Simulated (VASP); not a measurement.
# Ti3Sn (P6_3/mmc) in VASP: notebook

Runs on Ti3Sn. Level: PBEsol. Tasks: single point.

Everything below comes from runs of VASP 6.6.1. Logs are shortened: lines on timing, memory, paths and dates and some standing lists are left out, and cuts for length are marked.

### 1 The cell of the first run

Symmetry: P6_3/mmc, No. 194, hexagonal system. Conventional cell: a = 5.951 Å, b = 5.951 Å, c = 4.788 Å, α = 90.00°, β = 90.00°, γ = 120.00°. Within 3.9 Å of Ti (site symmetry mm2) lie 8 Ti at 2.93 to 3.02 Å and 4 Sn at 2.96 to 2.98 Å. Within 3.9 Å of Sn (site symmetry -6m2) lie 12 Ti at 2.96 to 2.98 Å.

### 2 Single point, PBEsol

INCAR reads:

```
PREC = Accurate
ENCUT = 520
EDIFF = 1E-6
ISMEAR = 0
SIGMA = 0.3
LREAL = F
LASPH = T
NELM = 60
ALGO = Normal
ISIF = 2
LWAVE = F
LCHARG = F
GGA = PS
NBANDS = 60
```

KPOINTS reads:

```
regular mesh
0
Gamma
  5 5 6
```

POSCAR reads:

```
Ti3Sn
1.0
    5.9513366643      0.0000000000      0.0000000000
   -2.9756683321      5.1540089352      0.0000000000
    0.0000000000      0.0000000000      4.7877210769
Ti Sn
6 2
Direct
    0.1642510000      0.3285020000      0.7500000000
    0.6714980000      0.8357490000      0.7500000000
    0.1642510000      0.8357490000      0.7500000000
    0.8357490000      0.6714980000      0.2500000000
    0.3285020000      0.1642510000      0.2500000000
    0.8357490000      0.1642510000      0.2500000000
    0.6666666667      0.3333333333      0.7500000000
    0.3333333333      0.6666666667      0.2500000000
```

Potentials or basis: VASP PAW PBE potentials, release 64 (Ti_sv, Sn_d).

Started as:

```sh
$ cat potpaw_PBE.64/Ti_sv/POTCAR potpaw_PBE.64/Sn_d/POTCAR > POTCAR
$ mpirun -np 1 vasp_std > vasp.out
```

OUTCAR:

```text
PREC = Accurate
   ENCUT = 520
   EDIFF = 1E-6
   ISMEAR = 0
   LREAL = F
   LASPH = T
   NELM = 60
   ISIF = 2
   GGA = PS

 ion  position               nearest neighbor table
   1  0.164  0.329  0.750-   8 2.96   8 2.96   7 2.98   7 2.98
   2  0.671  0.836  0.750-   8 2.96   8 2.96   7 2.98   7 2.98
   3  0.164  0.836  0.750-   8 2.96   8 2.96   7 2.98   7 2.98
   4  0.836  0.671  0.250-   7 2.96   7 2.96   8 2.98   8 2.98
   5  0.329  0.164  0.250-   7 2.96   7 2.96   8 2.98   8 2.98
   6  0.836  0.164  0.250-   7 2.96   7 2.96   8 2.98   8 2.98
   7  0.667  0.333  0.750-   6 2.96   6 2.96   5 2.96   5 2.96   4 2.96   4 2.96   1 2.98   1 2.98
                             2 2.98   3 2.98   3 2.98   2 2.98
   8  0.333  0.667  0.250-   3 2.96   3 2.96   2 2.96   2 2.96   1 2.96   1 2.96   4 2.98   4 2.98
                             5 2.98   6 2.98   6 2.98   5 2.98

  LATTYP: Found a hexagonal cell.
 ALAT       =     5.9513366643
 C/A-ratio  =     0.8044782789

  Lattice vectors:

 A1 = (   5.9513366643,   0.0000000000,   0.0000000000)
 A2 = (  -2.9756683321,   5.1540089352,   0.0000000000)
 A3 = (   0.0000000000,   0.0000000000,   4.7877210769)

Analysis of symmetry for initial positions (statically):
=====================================================================
 Subroutine PRICEL returns:
 Original cell was already a primitive cell.

 Routine SETGRP: Setting up the symmetry group for a
 hexagonal supercell.

 Subroutine GETGRP returns: Found 24 space group operations
 (whereof 12 operations were pure point group operations)
 out of a pool of 24 trial point group operations.

The static configuration has the point symmetry D_3d.
 The point group associated with its full space group is D_6h.

Analysis of symmetry for dynamics (positions and initial velocities):
=====================================================================
 Subroutine PRICEL returns:
 Original cell was already a primitive cell.

 Routine SETGRP: Setting up the symmetry group for a
 hexagonal supercell.

 Subroutine GETGRP returns: Found 24 space group operations
 (whereof 12 operations were pure point group operations)
 out of a pool of 24 trial point group operations.

The dynamic configuration has the point symmetry D_3d.
 The point group associated with its full space group is D_6h.

 Subroutine INISYM returns: Found 24 space group operations
 (whereof 12 operations are pure point group operations),
 and found     1 'primitive' translations

----------------------------------------------------------------------------------------

                                     Primitive cell

  volume of cell :     146.8549

  direct lattice vectors                    reciprocal lattice vectors
     5.951336664  0.000000000  0.000000000     0.168029479  0.097011861  0.000000000
    -2.975668332  5.154008935  0.000000000     0.000000000  0.194023723  0.000000000
     0.000000000  0.000000000  4.787721077     0.000000000  0.000000000  0.208867640

  length of vectors
     5.951336664  5.951336835  4.787721077     0.194023728  0.194023723  0.208867640

  position of ions in fractional coordinates (direct lattice)
     0.164251000  0.328502000  0.750000000
     0.671498000  0.835749000  0.750000000
     0.164251000  0.835749000  0.750000000
     0.835749000  0.671498000  0.250000000
     0.328502000  0.164251000  0.250000000
     0.835749000  0.164251000  0.250000000
     0.666666667  0.333333333  0.750000000
     0.333333333  0.666666667  0.250000000

  ion indices of the primitive-cell ions
   primitive index   ion index
                 1           1
                 2           2
                 3           3
                 4           4
                 5           5
                 6           6
                 7           7
                 8           8

----------------------------------------------------------------------------------------

 KPOINTS: regular mesh

Automatic generation of k-mesh.
 Grid dimensions read from file:
 generate k-points for:    5    5    6

 Generating k-lattice:

  Cartesian coordinates                     Fractional coordinates (reciprocal lattice)
     0.033605896  0.019402372  0.000000000     0.200000000  0.000000000  0.000000000
     0.000000000  0.038804745  0.000000000     0.000000000  0.200000000  0.000000000
     0.000000000  0.000000000  0.034811273     0.000000000  0.000000000  0.166666667

  Length of vectors
     0.038804746  0.038804745  0.034811273

  Shift w.r.t. Gamma in fractional coordinates (k-lattice)
     0.000000000  0.000000000  0.000000000

 Subroutine IBZKPT returns following result:
 ===========================================

 Found     20 irreducible k-points:

 Following reciprocal coordinates:
            Coordinates               Weight
  0.000000  0.000000  0.000000      1.000000
  0.200000  0.000000  0.000000      6.000000
  0.400000 -0.000000  0.000000      6.000000
  0.200000  0.200000  0.000000      6.000000
  0.400000  0.200000  0.000000      6.000000
  0.000000  0.000000  0.166667      2.000000
[... 12 lines left out ...]
  0.200000  0.200000  0.500000      6.000000
  0.400000  0.200000  0.500000      6.000000
   k-points           NKPTS =     20   k-points in BZ     NKDIM =     20   number of bands    NBANDS=     60
   number of dos      NEDOS =    301   number of ions     NIONS =      8
   total plane-waves  NPLWV =  82944
   dimension x,y,z NGX =    48 NGY =   48 NGZ =   36
   dimension x,y,z NGXF=    96 NGYF=   96 NGZF=   72
   ions per type =               6   2
   NGX,Y,Z   is equivalent  to a cutoff of  13.41, 13.41, 12.50 a.u.
   NGXF,Y,Z  is equivalent  to a cutoff of  26.82, 26.82, 25.00 a.u.
 SYSTEM =  unknown system
   PREC   = accura    normal or accurate (medium, high low for compatibility)
   ISTART =      0    job   : 0-new  1-cont  2-samecut
   ICHARG =      2    charge: 1-file 2-atom 10-const
   ISPIN  =      1    spin polarized calculation?
   LNONCOLLINEAR =      F non collinear calculations
   LSORBIT =      F    spin-orbit coupling
   LASPH  =      T    aspherical Exc in radial PAW
   ENCUT  =  520.0 eV  38.22 Ry    6.18 a.u.  11.07 11.07  8.90*2*pi/ulx,y,z
   NELM   =     60;   NELMIN=  2; NELMDL= -5     # of ELM steps
   EDIFF  = 0.1E-05   stopping-criterion for ELM
   LREAL  =      F    real-space projection
   EDIFFG = 0.1E-04   stopping-criterion for IOM
   NSW    =      0    number of steps for IOM
   IBRION =     -1    ionic relax: 0-MD 1-quasi-New 2-CG
   NFREE  =      0    steps in history (QN), initial steepest desc. (CG)
   ISIF   =      2    stress and relaxation
   ISYM   =      2    0-nonsym 1-usesym 2-fastsym
   POTIM  = 0.5000    time-step for ionic-motion
   TEBEG  =    0.0;   TEEND  =   0.0 temperature during run
   PSTRESS=    0.0 pullay stress
   NELECT =     100.0000    total number of electrons
   NUPDOWN=      -1.0000    fix difference up-down
   EMIN   =  10.00;   EMAX   =-10.00  energy-range for DOS
   EFERMI =   0.00;   METHOD = LEGACY
   ISMEAR =     0;   SIGMA  =   0.30  broadening in eV -4-tet -1-fermi 0-gaus
   EFERMI_NEDOS =   21; number of points for ismear=-14 and -15
   IALGO  =     38    algorithm
   IMIX   =      4    mixing-type and parameters
     AMIX     =   0.40;   BMIX     =  1.00
     AMIX_MAG =   1.60;   BMIX_MAG =  1.00
  volume/ion in A,a.u.               =      18.36       123.88
  Fermi-wavevector in a.u.,A,eV,Ry     =   1.440275  2.721724 28.223805  2.074391
  Thomas-Fermi vector in A             =   2.559037
   LORBIT       =      0    0 simple, 1 ext, 2 COOP (PROOUT), +10 PAW based schemes
   GGA     = PS    functional components
   LHFCALC =     F    Hartree Fock is set to
   AEXX    =    0.0000 exact exchange contribution
   IVDW    =     0    specifies the selected vdW correction
   LEPSILON=     F    determine dielectric tensor
   LRPA    =     F    only Hartree local field effects (RPA)
 non-spin polarized calculation
 Gauss-broadening in eV      SIGMA  =   0.30
  energy-cutoff  :      520.00
  volume of cell :      146.85
 maximum number of plane-waves:      3980
 NGX is ok and might be reduce to    48
   NGX = 23   NGY = 23   NGZ = 17

 number of electron     100.0000004 magnetization

 Free energy of the ion-electron system (eV)
  ---------------------------------------------------
  ext. energy  EPLUGINS =         0.00000000
  ---------------------------------------------------
  free energy    TOTEN  =       -61.35797766 eV

  energy without entropy =      -60.93867951  energy(sigma->0) =      -61.14832858

 E-fermi :   8.9965     XC(G=0): -11.6494

 val. band max:        8.9789452445   @ k =   0.4000  -0.0000   0.3333
 cond. band min:       8.9982628166   @ k =   0.2000   0.0000   0.3333
 fundamental gap:      0.0193175722
 Fermi energy:         8.9965413411

 k-point     1 :       0.0000    0.0000    0.0000
  band No.  band energies     occupation
      1     -47.6295      2.00000
      2     -47.5624      2.00000
      3     -47.5624      2.00000
      4     -47.5538      2.00000
      5     -47.5257      2.00000
      6     -47.5257      2.00000
[... 52 lines left out ...]
     59      10.8637      0.00000
     60      10.8916      0.00000

 k-point     2 :       0.2000    0.0000    0.0000
  band No.  band energies     occupation
      1     -47.6248      2.00000
      2     -47.5675      2.00000
      3     -47.5625      2.00000
      4     -47.5514      2.00000
      5     -47.5278      2.00000
      6     -47.5256      2.00000
[... 52 lines left out ...]
     59      10.8885      0.00000
     60      10.9165      0.00000

 k-point     3 :       0.4000   -0.0000    0.0000
  band No.  band energies     occupation
      1     -47.6144      2.00000
      2     -47.5789      2.00000
      3     -47.5627      2.00000
      4     -47.5448      2.00000
      5     -47.5334      2.00000
      6     -47.5255      2.00000
[... 1060 lines left out ...]
     59      10.7818      0.00000
     60      10.7887      0.00000

 k-point    20 :       0.4000    0.2000    0.5000
  band No.  band energies     occupation
      1     -47.5741      2.00000
      2     -47.5741      2.00000
      3     -47.5618      2.00000
      4     -47.5618      2.00000
      5     -47.5441      2.00000
      6     -47.5441      2.00000
[... 52 lines left out ...]
     59      10.5590      0.00000
     60      10.5646      0.00000

------------------------ aborting loop because EDIFF is reached ----------------------------------------

  FORCE on cell =-STRESS in cart. coord.  units (eV):
  Direction    XX          YY          ZZ          XY          YZ          ZX
  --------------------------------------------------------------------------------------
  -------------------------------------------------------------------------------------
  Total       -5.6366764     -5.6366769     -5.6227166     -0.0000000     -0.0000000      0.0000000
  in kB      -61.4957581    -61.4957628    -61.3434578     -0.0000000     -0.0000000      0.0000000
  external PRESSURE =     -61.4449929 kB  Pullay stress =       0.0000000 kB

 VOLUME and BASIS-vectors are now :
 -----------------------------------------------------------------------------
  energy-cutoff  :      520.00
  volume of cell :      146.85
      direct lattice vectors                 reciprocal lattice vectors
     5.951336664  0.000000000  0.000000000     0.168029479  0.097011861  0.000000000
    -2.975668332  5.154008935  0.000000000     0.000000000  0.194023723  0.000000000
     0.000000000  0.000000000  4.787721077     0.000000000  0.000000000  0.208867640

 POSITION                                       TOTAL-FORCE (eV/Angst)
 -----------------------------------------------------------------------------------
      0.00000      1.69310      3.59079        -0.000000     -0.078041     -0.000000
      1.50940      4.30746      3.59079         0.067586      0.039021      0.000000
     -1.50940      4.30746      3.59079        -0.067586      0.039021      0.000000
      2.97567      3.46091      1.19693         0.000000      0.078041      0.000000
      1.46627      0.84655      1.19693        -0.067586     -0.039021     -0.000000
      4.48507      0.84655      1.19693         0.067586     -0.039021      0.000000
      2.97567      1.71800      3.59079         0.000000      0.000000      0.000000
     -0.00000      3.43601      1.19693         0.000000     -0.000000      0.000000
 -----------------------------------------------------------------------------------
    total drift:                               -0.000001      0.000001     -0.000000

  FREE ENERGIE OF THE ION-ELECTRON SYSTEM (eV)
  ---------------------------------------------------
  free  energy   TOTEN  =       -61.3579776590 eV

  energy  without entropy=      -60.9386795079  energy(sigma->0) =      -61.14832858
```

It took 95 s on 1 thread of Intel Xeon 6975P-C (Granite Rapids), shared host; peak memory 0.33 GiB.

What came out:

* Free energy: -61.3580 eV
* Pressure: -6.1 GPa
* Largest force: 0.078 eV/Å
* Band gap on the k mesh: zero (bands 50 and 51 overlap by 0.36 eV)

Forces in eV/Å, atoms in the order of the input:
```
Ti   0.000 -0.078  0.000
Ti   0.068  0.039  0.000
Ti  -0.068  0.039  0.000
Ti   0.000  0.078  0.000
Ti  -0.068 -0.039  0.000
Ti   0.068 -0.039  0.000
Sn   0.000  0.000  0.000
Sn   0.000  0.000  0.000
```

Caveat: the cell stands under tension; so wide a smearing shifts energies and pressures; the PAW data sets were made with another functional, which shifts forces and pressure a little; spin-orbit coupling is left out, which moves the levels of the heavy elements.

### 3 Single point, PBEsol

This run uses another cell than the first one, of 18.72 Å³/atom.

INCAR reads:

```
SYSTEM = Ti3Sn
PREC = Accurate ; ENCUT = 520
EDIFF = 1E-6 ; ISMEAR = 0
SIGMA = 0.3 ; LREAL = .False.
LASPH = .True. ; NELM = 80
ALGO = Normal ; ISIF = 2
LWAVE = .False. ; LCHARG = .False.
GGA = PS ; NBANDS = 60
```

KPOINTS reads:

```
Automatic mesh
0
Gamma
  5 5 6
  0 0 0
```

Edit POSCAR of step 2 so:

```diff
@@ -2,5 +2,5 @@
 1.0
-    5.9513366643      0.0000000000      0.0000000000
-   -2.9756683321      5.1540089352      0.0000000000
-    0.0000000000      0.0000000000      4.7877210769
+    5.9899827904      0.0000000000      0.0000000000
+   -2.9949913952      5.1874774635      0.0000000000
+    0.0000000000      0.0000000000      4.8188110460
 Ti Sn
```

Potentials or basis: VASP PAW PBE potentials, release 64 (Ti_sv, Sn_d).

Started as:

```sh
$ cat potpaw_PBE.64/Ti_sv/POTCAR potpaw_PBE.64/Sn_d/POTCAR > POTCAR
$ mpirun -np 1 vasp_std > vasp.out
```

It took 82 s on 1 thread of Intel Xeon 6975P-C (Granite Rapids), shared host; peak memory 0.33 GiB.

Results (log left out):

* Free energy: -61.2322 eV
* Pressure: -8.0 GPa
* Largest force: 0.086 eV/Å
* Band gap on the k mesh: zero (bands 50 and 51 overlap by 0.35 eV)

Forces in eV/Å, atoms in the order of the input:
```
Ti   0.000 -0.086  0.000
Ti   0.075  0.043  0.000
Ti  -0.075  0.043  0.000
Ti   0.000  0.086  0.000
Ti  -0.075 -0.043  0.000
Ti   0.075 -0.043  0.000
Sn   0.000  0.000  0.000
Sn   0.000  0.000  0.000
```

Levels at points of the mesh, in eV from the Fermi level:
```
           k point  band 48  band 49  band 50  band 51  band 52  band 53
(0.00, 0.00, 0.00)    -0.88    -0.88    -0.49     0.40     0.44     0.44
(0.00, 0.00, 0.50)    -0.99    -0.35    -0.35    -0.10    -0.10    -0.10
```

Caveat: the cell stands under tension; so wide a smearing shifts energies and pressures; the PAW data sets were made with another functional, which shifts forces and pressure a little; spin-orbit coupling is left out, which moves the levels of the heavy elements.

(Continued in part 2 of 2.)

The gap in the log of VASP goes by the Fermi energy; the results here count the filled bands.